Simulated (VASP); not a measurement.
# NaTl (Fd-3m) in VASP: further runs

One crystal, NaTl, is run at these levels: PBEsol; tasks: single point.

Program: VASP 6.6.1. These are calculated values, not measurements. Logs are shortened: lines on timing, memory, paths and dates and some standing lists are left out, and cuts for length are marked.

## (1) The cell of the first run

The structure is cubic, space group Fd-3m (No. 227). Conventional cell: a = 7.318 Å, b = 7.318 Å, c = 7.318 Å, α = 90.00°, β = 90.00°, γ = 90.00°. Around Na (site symmetry -43m) lie 4 Na at 3.17 Å and 4 Tl at 3.17 Å. Around Tl (site symmetry -43m) lie 4 Na at 3.17 Å and 4 Tl at 3.17 Å.

## (2) Single point, PBEsol (volume scaled by 0.94)

File INCAR:

```
ALGO = Normal
EDIFF = 1E-6
ENCUT = 520
GGA = PS
ISIF = 2
ISMEAR = -1
LASPH = T
LCHARG = T
LELF = T
LREAL = F
LVHAR = T
LWAVE = F
NBANDS = 28
NELM = 100
PREC = Accurate
SIGMA = 0.05
```

File KPOINTS:

```
k-points
0
Gamma
  10 10 10
```

File POSCAR:

```
NaTl
1.0
    0.0000000000      3.6590479919      3.6590479919
    3.6590479919      0.0000000000      3.6590479919
    3.6590479919      3.6590479919      0.0000000000
Na Tl
2 2
Direct
    0.5000000000      0.5000000000      0.5000000000
    0.7500000000      0.7500000000      0.7500000000
    0.0000000000      0.0000000000      0.0000000000
    0.2500000000      0.2500000000      0.2500000000
```

Potentials or basis: VASP PAW PBE potentials, release 64 (Na_pv, Tl_d).

The run is started by

```bash
$ cat potpaw_PBE.64/Na_pv/POTCAR potpaw_PBE.64/Tl_d/POTCAR > POTCAR
$ mpirun -np 1 vasp_std > vasp.out
```

OUTCAR:

```text
EDIFF = 1E-6
   ENCUT = 520
   GGA = PS
   ISIF = 2
   ISMEAR = -1
   LASPH = T
   LREAL = F
   NELM = 100
   PREC = Accurate

 ion  position               nearest neighbor table
   1  0.500  0.500  0.500-   4 3.17   4 3.17   4 3.17   4 3.17
   2  0.750  0.750  0.750-   3 3.17   3 3.17   3 3.17   3 3.17
   3  0.000  0.000  0.000-   2 3.17   2 3.17   2 3.17   2 3.17   4 3.17   4 3.17   4 3.17   4 3.17

   4  0.250  0.250  0.250-   3 3.17   3 3.17   3 3.17   1 3.17   3 3.17   1 3.17   1 3.17   1 3.17

  LATTYP: Found a face centered cubic cell.
 ALAT       =     7.3180959838

  Lattice vectors:

 A1 = (   0.0000000000,   3.6590479919,   3.6590479919)
 A2 = (   3.6590479919,   0.0000000000,   3.6590479919)
 A3 = (   3.6590479919,   3.6590479919,   0.0000000000)

Analysis of symmetry for initial positions (statically):
=====================================================================
 Subroutine PRICEL returns:
 Original cell was already a primitive cell.

 Routine SETGRP: Setting up the symmetry group for a
 face centered cubic supercell.

 Subroutine GETGRP returns: Found 48 space group operations
 (whereof 24 operations were pure point group operations)
 out of a pool of 48 trial point group operations.

The static configuration has the point symmetry T_d .
 The point group associated with its full space group is O_h .

Analysis of symmetry for dynamics (positions and initial velocities):
=====================================================================
 Subroutine PRICEL returns:
 Original cell was already a primitive cell.

 Routine SETGRP: Setting up the symmetry group for a
 face centered cubic supercell.

 Subroutine GETGRP returns: Found 48 space group operations
 (whereof 24 operations were pure point group operations)
 out of a pool of 48 trial point group operations.

The dynamic configuration has the point symmetry T_d .
 The point group associated with its full space group is O_h .

 Subroutine INISYM returns: Found 48 space group operations
 (whereof 24 operations are pure point group operations),
 and found     1 'primitive' translations

----------------------------------------------------------------------------------------

                                     Primitive cell

  volume of cell :      97.9793

  direct lattice vectors                    reciprocal lattice vectors
     0.000000000  3.659047992  3.659047992    -0.136647565  0.136647565  0.136647565
     3.659047992  0.000000000  3.659047992     0.136647565 -0.136647565  0.136647565
     3.659047992  3.659047992  0.000000000     0.136647565  0.136647565 -0.136647565

  length of vectors
     5.174675296  5.174675296  5.174675296     0.236680526  0.236680526  0.236680526

  position of ions in fractional coordinates (direct lattice)
     0.500000000  0.500000000  0.500000000
     0.750000000  0.750000000  0.750000000
     0.000000000  0.000000000  0.000000000
     0.250000000  0.250000000  0.250000000

  ion indices of the primitive-cell ions
   primitive index   ion index
                 1           1
                 2           2
                 3           3
                 4           4

----------------------------------------------------------------------------------------

 KPOINTS: k-points

Automatic generation of k-mesh.
 Grid dimensions read from file:
 generate k-points for:   10   10   10

 Generating k-lattice:

  Cartesian coordinates                     Fractional coordinates (reciprocal lattice)
    -0.013664757  0.013664757  0.013664757     0.100000000  0.000000000  0.000000000
     0.013664757 -0.013664757  0.013664757     0.000000000  0.100000000  0.000000000
     0.013664757  0.013664757 -0.013664757     0.000000000  0.000000000  0.100000000

  Length of vectors
     0.023668053  0.023668053  0.023668053

  Shift w.r.t. Gamma in fractional coordinates (k-lattice)
     0.000000000  0.000000000  0.000000000

 Subroutine IBZKPT returns following result:
 ===========================================

 Found     47 irreducible k-points:

 Following reciprocal coordinates:
            Coordinates               Weight
  0.000000  0.000000  0.000000      1.000000
  0.100000  0.000000  0.000000      8.000000
  0.200000  0.000000  0.000000      8.000000
  0.300000  0.000000  0.000000      8.000000
  0.400000  0.000000  0.000000      8.000000
  0.500000  0.000000  0.000000      4.000000
[... 16 lines left out ...]
  0.300000  0.300000  0.000000      6.000000
  0.400000  0.300000  0.000000     24.000000
 [... further k-points ...]
   k-points           NKPTS =     47   k-points in BZ     NKDIM =     47   number of bands    NBANDS=     28
   number of dos      NEDOS =    301   number of ions     NIONS =      4
   total plane-waves  NPLWV =  64000
   dimension x,y,z NGX =    40 NGY =   40 NGZ =   40
   dimension x,y,z NGXF=    80 NGYF=   80 NGZF=   80
   ions per type =               2   2
   NGX,Y,Z   is equivalent  to a cutoff of  12.85, 12.85, 12.85 a.u.
   NGXF,Y,Z  is equivalent  to a cutoff of  25.70, 25.70, 25.70 a.u.
 SYSTEM =  unknown system
   PREC   = accura    normal or accurate (medium, high low for compatibility)
   ISTART =      0    job   : 0-new  1-cont  2-samecut
   ICHARG =      2    charge: 1-file 2-atom 10-const
   ISPIN  =      1    spin polarized calculation?
   LNONCOLLINEAR =      F non collinear calculations
   LSORBIT =      F    spin-orbit coupling
   LASPH  =      T    aspherical Exc in radial PAW
   ENCUT  =  520.0 eV  38.22 Ry    6.18 a.u.   9.62  9.62  9.62*2*pi/ulx,y,z
   NELM   =    100;   NELMIN=  2; NELMDL= -5     # of ELM steps
   EDIFF  = 0.1E-05   stopping-criterion for ELM
   LREAL  =      F    real-space projection
   EDIFFG = 0.1E-04   stopping-criterion for IOM
   NSW    =      0    number of steps for IOM
   IBRION =     -1    ionic relax: 0-MD 1-quasi-New 2-CG
   NFREE  =      0    steps in history (QN), initial steepest desc. (CG)
   ISIF   =      2    stress and relaxation
   ISYM   =      2    0-nonsym 1-usesym 2-fastsym
   POTIM  = 0.5000    time-step for ionic-motion
   TEBEG  =    0.0;   TEEND  =   0.0 temperature during run
   PSTRESS=    0.0 pullay stress
   NELECT =      40.0000    total number of electrons
   NUPDOWN=      -1.0000    fix difference up-down
   EMIN   =  10.00;   EMAX   =-10.00  energy-range for DOS
   EFERMI =   0.00;   METHOD = LEGACY
   ISMEAR =    -1;   SIGMA  =   0.05  broadening in eV -4-tet -1-fermi 0-gaus
   EFERMI_NEDOS =   21; number of points for ismear=-14 and -15
   IALGO  =     38    algorithm
   IMIX   =      4    mixing-type and parameters
     AMIX     =   0.40;   BMIX     =  1.00
     AMIX_MAG =   1.60;   BMIX_MAG =  1.00
  volume/ion in A,a.u.               =      24.49       165.30
  Fermi-wavevector in a.u.,A,eV,Ry     =   1.214460  2.294998 20.067427  1.474914
  Thomas-Fermi vector in A             =   2.349879
   LORBIT       =      0    0 simple, 1 ext, 2 COOP (PROOUT), +10 PAW based schemes
   GGA     = PS    functional components
   LHFCALC =     F    Hartree Fock is set to
   AEXX    =    0.0000 exact exchange contribution
   IVDW    =     0    specifies the selected vdW correction
   LEPSILON=     F    determine dielectric tensor
   LRPA    =     F    only Hartree local field effects (RPA)
 non-spin polarized calculation
  energy-cutoff  :      520.00
  volume of cell :       97.98
 maximum number of plane-waves:      2685
   NGX = 19   NGY = 19   NGZ = 19

 number of electron      39.9999998 magnetization

 Free energy of the ion-electron system (eV)
  ---------------------------------------------------
  ext. energy  EPLUGINS =         0.00000000
  ---------------------------------------------------
  free energy    TOTEN  =        -8.55508739 eV

  energy without entropy =       -8.54732959  energy(sigma->0) =       -8.55120849

 E-fermi :   5.0275     XC(G=0):  -9.4505

 val. band max:        4.9448494989   @ k =   0.5000   0.4000   0.0000
 cond. band min:       5.0377023785   @ k =  -0.4000   0.4000   0.0000
 fundamental gap:      0.0928528796
 Fermi energy:         5.0275335561

 k-point     1 :       0.0000    0.0000    0.0000
  band No.  band energies     occupation
      1     -19.8801      2.00000
      2     -19.8801      2.00000
      3     -19.8801      2.00000
      4     -19.8322      2.00000
      5     -19.8322      2.00000
      6     -19.8322      2.00000
[... 20 lines left out ...]
     27       9.9402      0.00000
     28       9.9402      0.00000

 k-point     2 :       0.1000    0.0000    0.0000
  band No.  band energies     occupation
      1     -19.8808      2.00000
      2     -19.8808      2.00000
      3     -19.8802      2.00000
      4     -19.8324      2.00000
      5     -19.8316      2.00000
      6     -19.8316      2.00000
[... 20 lines left out ...]
     27       9.6254      0.00000
     28       9.8432      0.00000

 k-point     3 :       0.2000    0.0000    0.0000
  band No.  band energies     occupation
      1     -19.8824      2.00000
      2     -19.8824      2.00000
      3     -19.8805      2.00000
      4     -19.8327      2.00000
      5     -19.8301      2.00000
      6     -19.8301      2.00000
[... 20 lines left out ...]
     27       9.4238      0.00000
     28      10.4107      0.00000

 k-point     4 :       0.3000    0.0000    0.0000
  band No.  band energies     occupation
      1     -19.8843      2.00000
      2     -19.8843      2.00000
      3     -19.8809      2.00000
      4     -19.8331      2.00000
      5     -19.8283      2.00000
      6     -19.8283      2.00000
[... 578 lines left out ...]
     27      11.1121      0.00000
     28      12.0396      0.00000

 k-point    23 :       0.3000    0.3000    0.0000
  band No.  band energies     occupation
      1     -19.8885      2.00000
      2     -19.8885      2.00000
      3     -19.8709      2.00000
      4     -19.8432      2.00000
      5     -19.8242      2.00000
      6     -19.8242      2.00000
[... 20 lines left out ...]
     27      11.6006      0.00000
     28      11.6006      0.00000

 k-point    24 :       0.4000    0.3000    0.0000
  band No.  band energies     occupation
      1     -19.8904      2.00000
      2     -19.8898      2.00000
      3     -19.8682      2.00000
      4     -19.8461      2.00000
      5     -19.8229      2.00000
      6     -19.8226      2.00000
[... 20 lines left out ...]
     27      11.8815      0.00000
     28      12.6626      0.00000

 [... further k-points ...]
[... 5 lines left out ...]
  --------------------------------------------------------------------------------------
  -------------------------------------------------------------------------------------
  Total        1.0674626      1.0674626      1.0674626     -0.0000000      0.0000000     -0.0000000
  in kB       17.4553646     17.4553646     17.4553646     -0.0000000      0.0000000     -0.0000000
  external PRESSURE =      17.4553646 kB  Pullay stress =       0.0000000 kB

 VOLUME and BASIS-vectors are now :
 -----------------------------------------------------------------------------
  energy-cutoff  :      520.00
  volume of cell :       97.98
      direct lattice vectors                 reciprocal lattice vectors
     0.000000000  3.659047992  3.659047992    -0.136647565  0.136647565  0.136647565
     3.659047992  0.000000000  3.659047992     0.136647565 -0.136647565  0.136647565
     3.659047992  3.659047992  0.000000000     0.136647565  0.136647565 -0.136647565

 POSITION                                       TOTAL-FORCE (eV/Angst)
 -----------------------------------------------------------------------------------
      3.65905      3.65905      3.65905         0.000000     -0.000000     -0.000000
      5.48857      5.48857      5.48857        -0.000000      0.000000      0.000000
      0.00000      0.00000      0.00000        -0.000000      0.000000     -0.000000
      1.82952      1.82952      1.82952         0.000000      0.000000     -0.000000
 -----------------------------------------------------------------------------------
    total drift:                               -0.000000      0.000000      0.000000

  FREE ENERGIE OF THE ION-ELECTRON SYSTEM (eV)
  ---------------------------------------------------
  free  energy   TOTEN  =        -8.5550873869 eV

  energy  without entropy=       -8.5473295858  energy(sigma->0) =       -8.55120849
```

Run time: 40 s. Hardware: 1 thread of Intel Xeon 6975P-C (Granite Rapids), shared host; peak memory 0.3 GiB.

Results:

```
Free energy            : -8.5551 eV
Pressure               : 1.7 GPa
Band gap on the k mesh : none (metal or under the smearing width)
```

Levels at points of the mesh, in eV from the Fermi level:
```
           k point  band 16  band 17  band 18  band 19  band 20  band 21  band 22  band 23  band 24  band 25
(0.00, 0.00, 0.00)   -11.44    -9.32    -2.61     0.81     0.81     0.81     1.69     1.69     1.69     2.41
(0.50, 0.00, 0.00)   -11.41    -7.90    -5.82    -1.23    -0.47    -0.47     2.33     2.33     3.37     5.97
(0.50, 0.50, 0.00)   -11.38    -6.77    -6.77    -1.80    -1.80    -0.14    -0.14     6.38     6.38     7.13
```

Caveat: the PAW data sets were made with another functional, which shifts forces and pressure a little. The run has no spin-orbit coupling, so splittings on Tl are missing.

## (3) Single point, PBEsol (volume scaled by 0.98)

File INCAR:

```
PREC     = Accurate       # precision mode
ENCUT    = 520            # plane-wave cutoff, eV
EDIFF    = 1E-6           # SCF threshold, eV
ISMEAR   = -1             # smearing method
SIGMA    = 0.05           # smearing width, eV
LREAL    = False          # projectors in reciprocal space
LASPH    = True           # aspherical terms in the spheres
NELM     = 60             # most SCF steps
ALGO     = Normal         # electronic algorithm
ISIF     = 2              # what is computed and relaxed
LWAVE    = False          # write WAVECAR
LCHARG   = False          # write CHGCAR
GGA      = PS             # functional
NBANDS   = 28             # bands
```

File KPOINTS:

```
Automatic mesh
0
Gamma
  10 10 10
```

File POSCAR:

```
NaTl
1.0
    0.0000000000      3.7102301171      3.7102301171
    3.7102301171      0.0000000000      3.7102301171
    3.7102301171      3.7102301171      0.0000000000
Na Tl
2 2
Direct
    0.5000000000      0.5000000000      0.5000000000
    0.7500000000      0.7500000000      0.7500000000
    0.0000000000      0.0000000000      0.0000000000
    0.2500000000      0.2500000000      0.2500000000
```

Potentials or basis: VASP PAW PBE potentials, release 64 (Na_pv, Tl_d).

The run is started by

```bash
$ cat potpaw_PBE.64/Na_pv/POTCAR potpaw_PBE.64/Tl_d/POTCAR > POTCAR
$ mpirun -np 1 vasp_std > vasp.out
```

It took 49 s on 1 thread of Intel Xeon 6975P-C (Granite Rapids), shared host; peak memory 0.3 GiB.

Results (log left out):

* Free energy: -8.5862 eV
* Pressure: 0.6 GPa
* Band gap on the k mesh: none (metal or under the smearing width)

Levels at points of the mesh, in eV from the Fermi level:
```csv
k point,band 17,band 18,band 19,band 20,band 21,band 22,band 23,band 24
"(0.00, 0.00, 0.00)",-9.08,-2.76,0.82,0.82,0.82,1.69,1.69,1.69
"(0.50, 0.00, 0.00)",-7.74,-5.71,-1.27,-0.40,-0.40,2.29,2.29,3.28
"(0.50, 0.50, 0.00)",-6.66,-6.66,-1.68,-1.68,-0.16,-0.16,6.20,6.20
```

Caveat: the PAW data sets were made with another functional, which shifts forces and pressure a little. Spin-orbit coupling is left out, which matters for the levels of Tl.
